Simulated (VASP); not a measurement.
# HfTaN2 (R-3m) in VASP: further runs

Runs on HfTaN2. Level: PBEsol. Tasks: relaxation of cell and atoms, single point.

Program: VASP 6.6.1. These are calculated values, not measurements. Logs are shortened: lines on timing, memory, paths and dates and some standing lists are left out, and cuts for length are marked.

## (1) The cell of the first run

Symmetry: R-3m, No. 166, trigonal system. The conventional cell has a = 3.173 Å, b = 3.173 Å, c = 15.403 Å, α = 90.00°, β = 90.00°, γ = 120.00°. Hf (site symmetry -3m) has 6 N at 2.23 Å within 3.0 Å. Within 3.0 Å of Ta (site symmetry -3m) lie 6 N at 2.24 Å. N (site symmetry 3m) has 3 Hf at 2.23 Å and 3 Ta at 2.24 Å within 3.0 Å.

## (2) Relaxation of cell and atoms, PBEsol

Contents of INCAR:

```
ALGO = Normal
EDIFF = 1E-7
EDIFFG = -0.01
ENCUT = 600
GGA = PS
GGA_COMPAT = F
IBRION = 2
ISIF = 3
ISMEAR = -1
LASPH = T
LCHARG = F
LREAL = F
LWAVE = F
NELM = 120
NELMIN = 4
NSW = 80
PREC = Accurate
SIGMA = 0.05
```

Contents of KPOINTS:

```
k-points
0
Gamma
  8 8 8
```

Contents of POSCAR:

```
HfTaN2
1.0
    1.5863160000      0.9158600000      5.1343890000
   -1.5863160000      0.9158600000      5.1343890000
    0.0000000000     -1.8317200000      5.1343890000
Hf Ta N
1 1 2
Direct
    0.0000000000      0.0000000000      0.0000000000
    0.5000000000      0.5000000000      0.5000000000
    0.2502980000      0.2502980000      0.2502980000
    0.7497020000      0.7497020000      0.7497020000
```

Potentials or basis: VASP PAW PBE potentials, release 64 (Hf_pv, Ta_pv, N).

On the command line:

```console
$ cat potpaw_PBE.64/Hf_pv/POTCAR potpaw_PBE.64/Ta_pv/POTCAR potpaw_PBE.64/N/POTCAR > POTCAR
$ mpirun -np 1 vasp_std > vasp.out
```

OUTCAR:

```text
EDIFF = 1E-7
   EDIFFG = -0.01
   ENCUT = 600
   GGA = PS
   IBRION = 2
   ISIF = 3
   ISMEAR = -1
   LASPH = T
   LREAL = F
   NELM = 120
   NELMIN = 4
   NSW = 80
   PREC = Accurate

 ion  position               nearest neighbor table
   1  0.000  0.000  0.000-   4 2.23   4 2.23   3 2.23   3 2.23   4 2.23   3 2.23   2 3.15   2 3.15
                             2 3.15   2 3.15   2 3.15   2 3.15
   2  0.500  0.500  0.500-   3 2.24   3 2.24   4 2.24   4 2.24   3 2.24   4 2.24   1 3.15   1 3.15
                             1 3.15   1 3.15   1 3.15   1 3.15
   3  0.250  0.250  0.250-   1 2.23   1 2.23   1 2.23   2 2.24   2 2.24   2 2.24
   4  0.750  0.750  0.750-   1 2.23   1 2.23   1 2.23   2 2.24   2 2.24   2 2.24

  LATTYP: Found a trigonal (rhomboedric) cell.
 ALAT       =     5.4513437238
 COS(alpha) =     0.8306433352

  Lattice vectors:

 A1 = (   1.5863160000,   0.9158600000,   5.1343890000)
 A2 = (  -1.5863160000,   0.9158600000,   5.1343890000)
 A3 = (   0.0000000000,  -1.8317200000,   5.1343890000)

Analysis of symmetry for initial positions (statically):
=====================================================================
 Subroutine PRICEL returns:
 Original cell was already a primitive cell.

 Routine SETGRP: Setting up the symmetry group for a
 trigonal (rhombohedral) supercell.

 Subroutine GETGRP returns: Found 12 space group operations
 (whereof 12 operations were pure point group operations)
 out of a pool of 12 trial point group operations.

The static configuration has the point symmetry D_3d.

Analysis of symmetry for dynamics (positions and initial velocities):
=====================================================================
 Subroutine PRICEL returns:
 Original cell was already a primitive cell.

 Routine SETGRP: Setting up the symmetry group for a
 trigonal (rhombohedral) supercell.

 Subroutine GETGRP returns: Found 12 space group operations
 (whereof 12 operations were pure point group operations)
 out of a pool of 12 trial point group operations.

The dynamic configuration has the point symmetry D_3d.

 Subroutine INISYM returns: Found 12 space group operations
 (whereof 12 operations are pure point group operations),
 and found     1 'primitive' translations

----------------------------------------------------------------------------------------

                                     Primitive cell

  volume of cell :      44.7568

  direct lattice vectors                    reciprocal lattice vectors
     1.586316000  0.915860000  5.134389000     0.315195711  0.181978323  0.064921714
    -1.586316000  0.915860000  5.134389000    -0.315195711  0.181978323  0.064921714
     0.000000000 -1.831720000  5.134389000     0.000000000 -0.363956645  0.064921714

  length of vectors
     5.451343724  5.451343724  5.451343739     0.369701603  0.369701603  0.369701594

  position of ions in fractional coordinates (direct lattice)
     0.000000000  0.000000000  0.000000000
     0.500000000  0.500000000  0.500000000
     0.250298000  0.250298000  0.250298000
     0.749702000  0.749702000  0.749702000

  ion indices of the primitive-cell ions
   primitive index   ion index
                 1           1
                 2           2
                 3           3
                 4           4

----------------------------------------------------------------------------------------

 KPOINTS: k-points

Automatic generation of k-mesh.
 Grid dimensions read from file:
 generate k-points for:    8    8    8

 Generating k-lattice:

  Cartesian coordinates                     Fractional coordinates (reciprocal lattice)
     0.039399464  0.022747290  0.008115214     0.125000000  0.000000000  0.000000000
    -0.039399464  0.022747290  0.008115214     0.000000000  0.125000000  0.000000000
     0.000000000 -0.045494581  0.008115214     0.000000000  0.000000000  0.125000000

  Length of vectors
     0.046212700  0.046212700  0.046212699

  Shift w.r.t. Gamma in fractional coordinates (k-lattice)
     0.000000000  0.000000000  0.000000000

 Subroutine IBZKPT returns following result:
 ===========================================

 Found     65 irreducible k-points:

 Following reciprocal coordinates:
            Coordinates               Weight
  0.000000  0.000000  0.000000      1.000000
  0.125000  0.000000 -0.000000      6.000000
  0.250000  0.000000 -0.000000      6.000000
  0.375000  0.000000  0.000000      6.000000
  0.500000  0.000000 -0.000000      3.000000
  0.125000  0.125000 -0.000000      6.000000
[... 16 lines left out ...]
  0.250000  0.125000  0.125000      6.000000
  0.375000  0.125000  0.125000      6.000000
 [... further k-points ...]
   k-points           NKPTS =     65   k-points in BZ     NKDIM =     65   number of bands    NBANDS=     19
   number of dos      NEDOS =    301   number of ions     NIONS =      4
   total plane-waves  NPLWV = 110592
   dimension x,y,z NGX =    48 NGY =   48 NGZ =   48
   dimension x,y,z NGXF=    96 NGYF=   96 NGZF=   96
   ions per type =               1   1   2
   NGX,Y,Z   is equivalent  to a cutoff of  14.64, 14.64, 14.64 a.u.
   NGXF,Y,Z  is equivalent  to a cutoff of  29.28, 29.28, 29.28 a.u.
 SYSTEM =  unknown system
   PREC   = accura    normal or accurate (medium, high low for compatibility)
   ISTART =      0    job   : 0-new  1-cont  2-samecut
   ICHARG =      2    charge: 1-file 2-atom 10-const
   ISPIN  =      1    spin polarized calculation?
   LNONCOLLINEAR =      F non collinear calculations
   LSORBIT =      F    spin-orbit coupling
   LASPH  =      T    aspherical Exc in radial PAW
   ENCUT  =  600.0 eV  44.10 Ry    6.64 a.u.  10.89 10.89 10.89*2*pi/ulx,y,z
   NELM   =    120;   NELMIN=  4; NELMDL= -5     # of ELM steps
   EDIFF  = 0.1E-06   stopping-criterion for ELM
   LREAL  =      F    real-space projection
   EDIFFG = -.1E-01   stopping-criterion for IOM
   NSW    =     80    number of steps for IOM
   IBRION =      2    ionic relax: 0-MD 1-quasi-New 2-CG
   NFREE  =      1    steps in history (QN), initial steepest desc. (CG)
   ISIF   =      3    stress and relaxation
   ISYM   =      2    0-nonsym 1-usesym 2-fastsym
   POTIM  = 0.5000    time-step for ionic-motion
   TEBEG  =    0.0;   TEEND  =   0.0 temperature during run
   PSTRESS=    0.0 pullay stress
   NELECT =      31.0000    total number of electrons
   NUPDOWN=      -1.0000    fix difference up-down
   EMIN   =  10.00;   EMAX   =-10.00  energy-range for DOS
   EFERMI =   0.00;   METHOD = LEGACY
   ISMEAR =    -1;   SIGMA  =   0.05  broadening in eV -4-tet -1-fermi 0-gaus
   EFERMI_NEDOS =   21; number of points for ismear=-14 and -15
   IALGO  =     38    algorithm
   IMIX   =      4    mixing-type and parameters
     AMIX     =   0.40;   BMIX     =  1.00
     AMIX_MAG =   1.60;   BMIX_MAG =  1.00
  volume/ion in A,a.u.               =      11.19        75.51
  Fermi-wavevector in a.u.,A,eV,Ry     =   1.448469  2.737209 28.545862  2.098062
  Thomas-Fermi vector in A             =   2.566306
   LORBIT       =      0    0 simple, 1 ext, 2 COOP (PROOUT), +10 PAW based schemes
   GGA     = PS    functional components
   LHFCALC =     F    Hartree Fock is set to
   AEXX    =    0.0000 exact exchange contribution
   IVDW    =     0    specifies the selected vdW correction
   LEPSILON=     F    determine dielectric tensor
   LRPA    =     F    only Hartree local field effects (RPA)
 conjugate gradient relaxation of ions
 non-spin polarized calculation
  energy-cutoff  :      600.00
  volume of cell :       44.76
 maximum number of plane-waves:      1508
 NGX is ok and might be reduce to    48
   NGX = 21   NGY = 21   NGZ = 21

--------------------------------------- Ionic step        1  -------------------------------------------

 number of electron      31.0000001 magnetization

 Free energy of the ion-electron system (eV)
  ---------------------------------------------------
  ext. energy  EPLUGINS =         0.00000000
  ---------------------------------------------------
  free energy    TOTEN  =       -46.30395911 eV

  energy without entropy =      -46.29499956  energy(sigma->0) =      -46.29947934

------------------------ aborting loop because EDIFF is reached ----------------------------------------

  FORCE on cell =-STRESS in cart. coord.  units (eV):
  Direction    XX          YY          ZZ          XY          YZ          ZX
  --------------------------------------------------------------------------------------
  -------------------------------------------------------------------------------------
  Total       -2.7613933     -2.7613935     -2.0142267      0.0000000      0.0000000      0.0000000
  in kB      -98.8507648    -98.8507713    -72.1041242      0.0000000      0.0000000      0.0000000
  external PRESSURE =     -89.9352201 kB  Pullay stress =       0.0000000 kB
[... 213 lines left out ...]
  energy  without entropy=      -46.3388865248  energy(sigma->0) =      -46.34258887

--------------------------------------- Ionic step        7  -------------------------------------------

 number of electron      31.0000001 magnetization

 Free energy of the ion-electron system (eV)
  ---------------------------------------------------
  ext. energy  EPLUGINS =         0.00000000
  ---------------------------------------------------
  free energy    TOTEN  =       -46.34630473 eV

  energy without entropy =      -46.33889592  energy(sigma->0) =      -46.34260033

 E-fermi :   8.9515     XC(G=0): -13.3403

 val. band max:        8.9389113513   @ k =   0.5000   0.2500   0.1250
 cond. band min:       9.0267601383   @ k =   0.5000   0.3750   0.3750
 fundamental gap:      0.0878487870
 Fermi energy:         8.9515060724

 k-point     1 :       0.0000    0.0000    0.0000
  band No.  band energies     occupation
      1     -26.9669      2.00000
      2     -26.5933      2.00000
      3     -26.5933      2.00000
      4     -22.7378      2.00000
      5     -22.2174      2.00000
      6     -22.2174      2.00000
[... 11 lines left out ...]
     18       9.9275      0.00000
     19       9.9275      0.00000
[... 489 lines left out ...]
      3     -26.6611      2.00000
      4     -22.6893      2.00000
      5     -22.6767      2.00000
      6     -22.3156      2.00000
[... 11 lines left out ...]
     18      10.7309      0.00000
     19      10.9578      0.00000

 [... further k-points ...]
[... 5 lines left out ...]
  --------------------------------------------------------------------------------------
  -------------------------------------------------------------------------------------
  Total       -0.0151986     -0.0151986     -0.0239106      0.0000000     -0.0000000      0.0000000
  in kB       -0.5604328     -0.5604328     -0.8816813      0.0000000     -0.0000000      0.0000000
  external PRESSURE =      -0.6675156 kB  Pullay stress =       0.0000000 kB
[... 19 lines left out ...]
  FREE ENERGIE OF THE ION-ELECTRON SYSTEM (eV)
  ---------------------------------------------------
  free  energy   TOTEN  =       -46.3463047275 eV

  energy  without entropy=      -46.3388959235  energy(sigma->0) =      -46.34260033

 reached required accuracy - stopping structural energy minimisation
```

Wall time 12 min (1 thread of Intel Xeon (Emerald Rapids), shared host); peak memory 0.4 GiB.

What came out:

```
Free energy                           : -46.3463 eV
Relaxed volume                        : 10.86 Å³/atom
Relaxed cell                          : a = 5.430 Å, b = 5.430 Å, c = 5.430 Å, α = 33.51°, β = 33.51°, γ = 33.51°
Space group after relaxing (to 0.1 Å) : R-3m (No. 166)
Energy gained by relaxing             : 10.6 meV/atom
Ionic steps                           : 7
Pressure after relaxing               : -0.1 GPa
Largest force after relaxing          : 0.004 eV/Å
Band gap on the k mesh                : zero (an odd number of electrons rules out a gap without spin polarisation)
```

Forces on the atoms (eV/Å):
```
Hf   0.000  0.000  0.000
Ta   0.000  0.000  0.000
N    0.000  0.000 -0.004
N    0.000  0.000  0.004
```

Step by step:
| step | energy change (eV) | largest force (eV/Å) | pressure (GPa) | volume (Å³) |
| --- | --- | --- | --- | --- |
| 1 | 0.0000 | 0.1434 | -8.99 | 44.76 |
| 2 | 0.1392 | 0.0950 | 23.32 | 40.81 |
| 3 | -0.0396 | 0.1396 | 0.01 | 43.45 |
| 4 | -0.0397 | 0.1393 | 0.19 | 43.42 |
| 5 | -0.0422 | 0.0431 | 0.07 | 43.43 |
| 6 | -0.0423 | 0.0119 | 0.03 | 43.44 |
| 7 | -0.0423 | 0.0040 | -0.07 | 43.45 |

Final structure:
```
CELL_PARAMETERS angstrom
1.56513 0.90363 5.12034
-1.56513 0.90363 5.12034
0.00000 -1.80725 5.12034
ATOMIC_POSITIONS crystal
Hf 0.00000 0.00000 0.00000
Ta 0.50000 0.50000 0.50000
N 0.24961 0.24961 0.24961
N 0.75039 0.75039 0.75039
```

Caveat: the PAW data sets were made with another functional, which shifts forces and pressure a little; spin-orbit coupling is left out, which moves the levels of the heavy elements; an odd number of electrons without spin polarisation forces a metal; a magnetic or distorted state may lie lower.

## (3) Single point, PBEsol

This run uses another cell than the first one, of 10.90 Å³/atom.

Contents of INCAR:

```
SYSTEM = HfTaN2
ALGO     = Normal         ! electronic algorithm
EDIFF    = 1E-6           ! SCF threshold, eV
ENCUT    = 600            ! plane-wave cutoff, eV
GGA      = PS             ! functional
GGA_COMPAT= .False.      
ISIF     = 2              ! what is computed and relaxed
ISMEAR   = -1             ! smearing method
LASPH    = .True.         ! aspherical terms in the spheres
LCHARG   = .False.        ! write CHGCAR
LREAL    = .False.        ! projectors in reciprocal space
LWAVE    = .False.        ! write WAVECAR
NBANDS   = 24             ! bands
NELM     = 120            ! most SCF steps
PREC     = Accurate       ! precision mode
SIGMA    = 0.05           ! smearing width, eV
```

Contents of KPOINTS:

```
k-points
0
Gamma
  8 8 8
  0 0 0
```

Contents of POSCAR:

```
HfTaN2
1.0
    1.5668824553      0.9046400074      5.1244971614
   -1.5668824553      0.9046400074      5.1244971614
    0.0000000000     -1.8092800148      5.1244971614
Hf Ta N
1 1 2
Direct
    0.0000000000      0.0000000000      0.0000000000
    0.5000000000      0.5000000000      0.5000000000
    0.2489157990      0.2489157990      0.2489157990
    0.7510842010      0.7510842010      0.7510842010
```

Potentials or basis: VASP PAW PBE potentials, release 64 (Hf_pv, Ta_pv, N).

On the command line:

```console
$ cat potpaw_PBE.64/Hf_pv/POTCAR potpaw_PBE.64/Ta_pv/POTCAR potpaw_PBE.64/N/POTCAR > POTCAR
$ mpirun -np 1 vasp_std > vasp.out
```

Run time: 2 min. Hardware: 1 thread of Intel Xeon 8481C, shared host; peak memory 0.38 GiB.

The run converged. Its results:

| Quantity | Value |
| --- | --- |
| Free energy | -46.3423 eV |
| Pressure | -1.0 GPa |
| Largest force | 0.153 eV/Å |
| Band gap on the k mesh | zero (an odd number of electrons rules out a gap without spin polarisation) |

Forces on the atoms (eV/Å):
```
Hf   0.000  0.000  0.000
Ta   0.000  0.000  0.000
N    0.000  0.000  0.153
N    0.000  0.000 -0.153
```

Stress tensor (GPa, compression positive):
```
-0.98  0.00  0.00
 0.00 -0.98  0.00
 0.00  0.00 -1.13
```

Levels at points of the mesh, in eV from the Fermi level:
```tsv
k point	band 13	band 14	band 15	band 16	band 17	band 18
(0.00, 0.00, 0.00)	-3.41	-3.41	-1.36	-1.36	-1.33	0.98
(0.50, 0.00, 0.00)	-5.90	-5.64	-1.74	-1.01	2.66	2.70
(0.50, 0.50, 0.00)	-4.76	-4.15	-4.15	2.44	2.48	2.82
(0.50, 0.50, 0.50)	-5.46	-5.46	-0.44	-0.19	-0.19	0.24
```

Caveat: the PAW data sets were made with another functional, which shifts forces and pressure a little; spin-orbit coupling is left out, which moves the levels of the heavy elements; an odd number of electrons without spin polarisation forces a metal; a magnetic or distorted state may lie lower.

The gap in the log of VASP goes by the Fermi energy; the results here count the filled bands.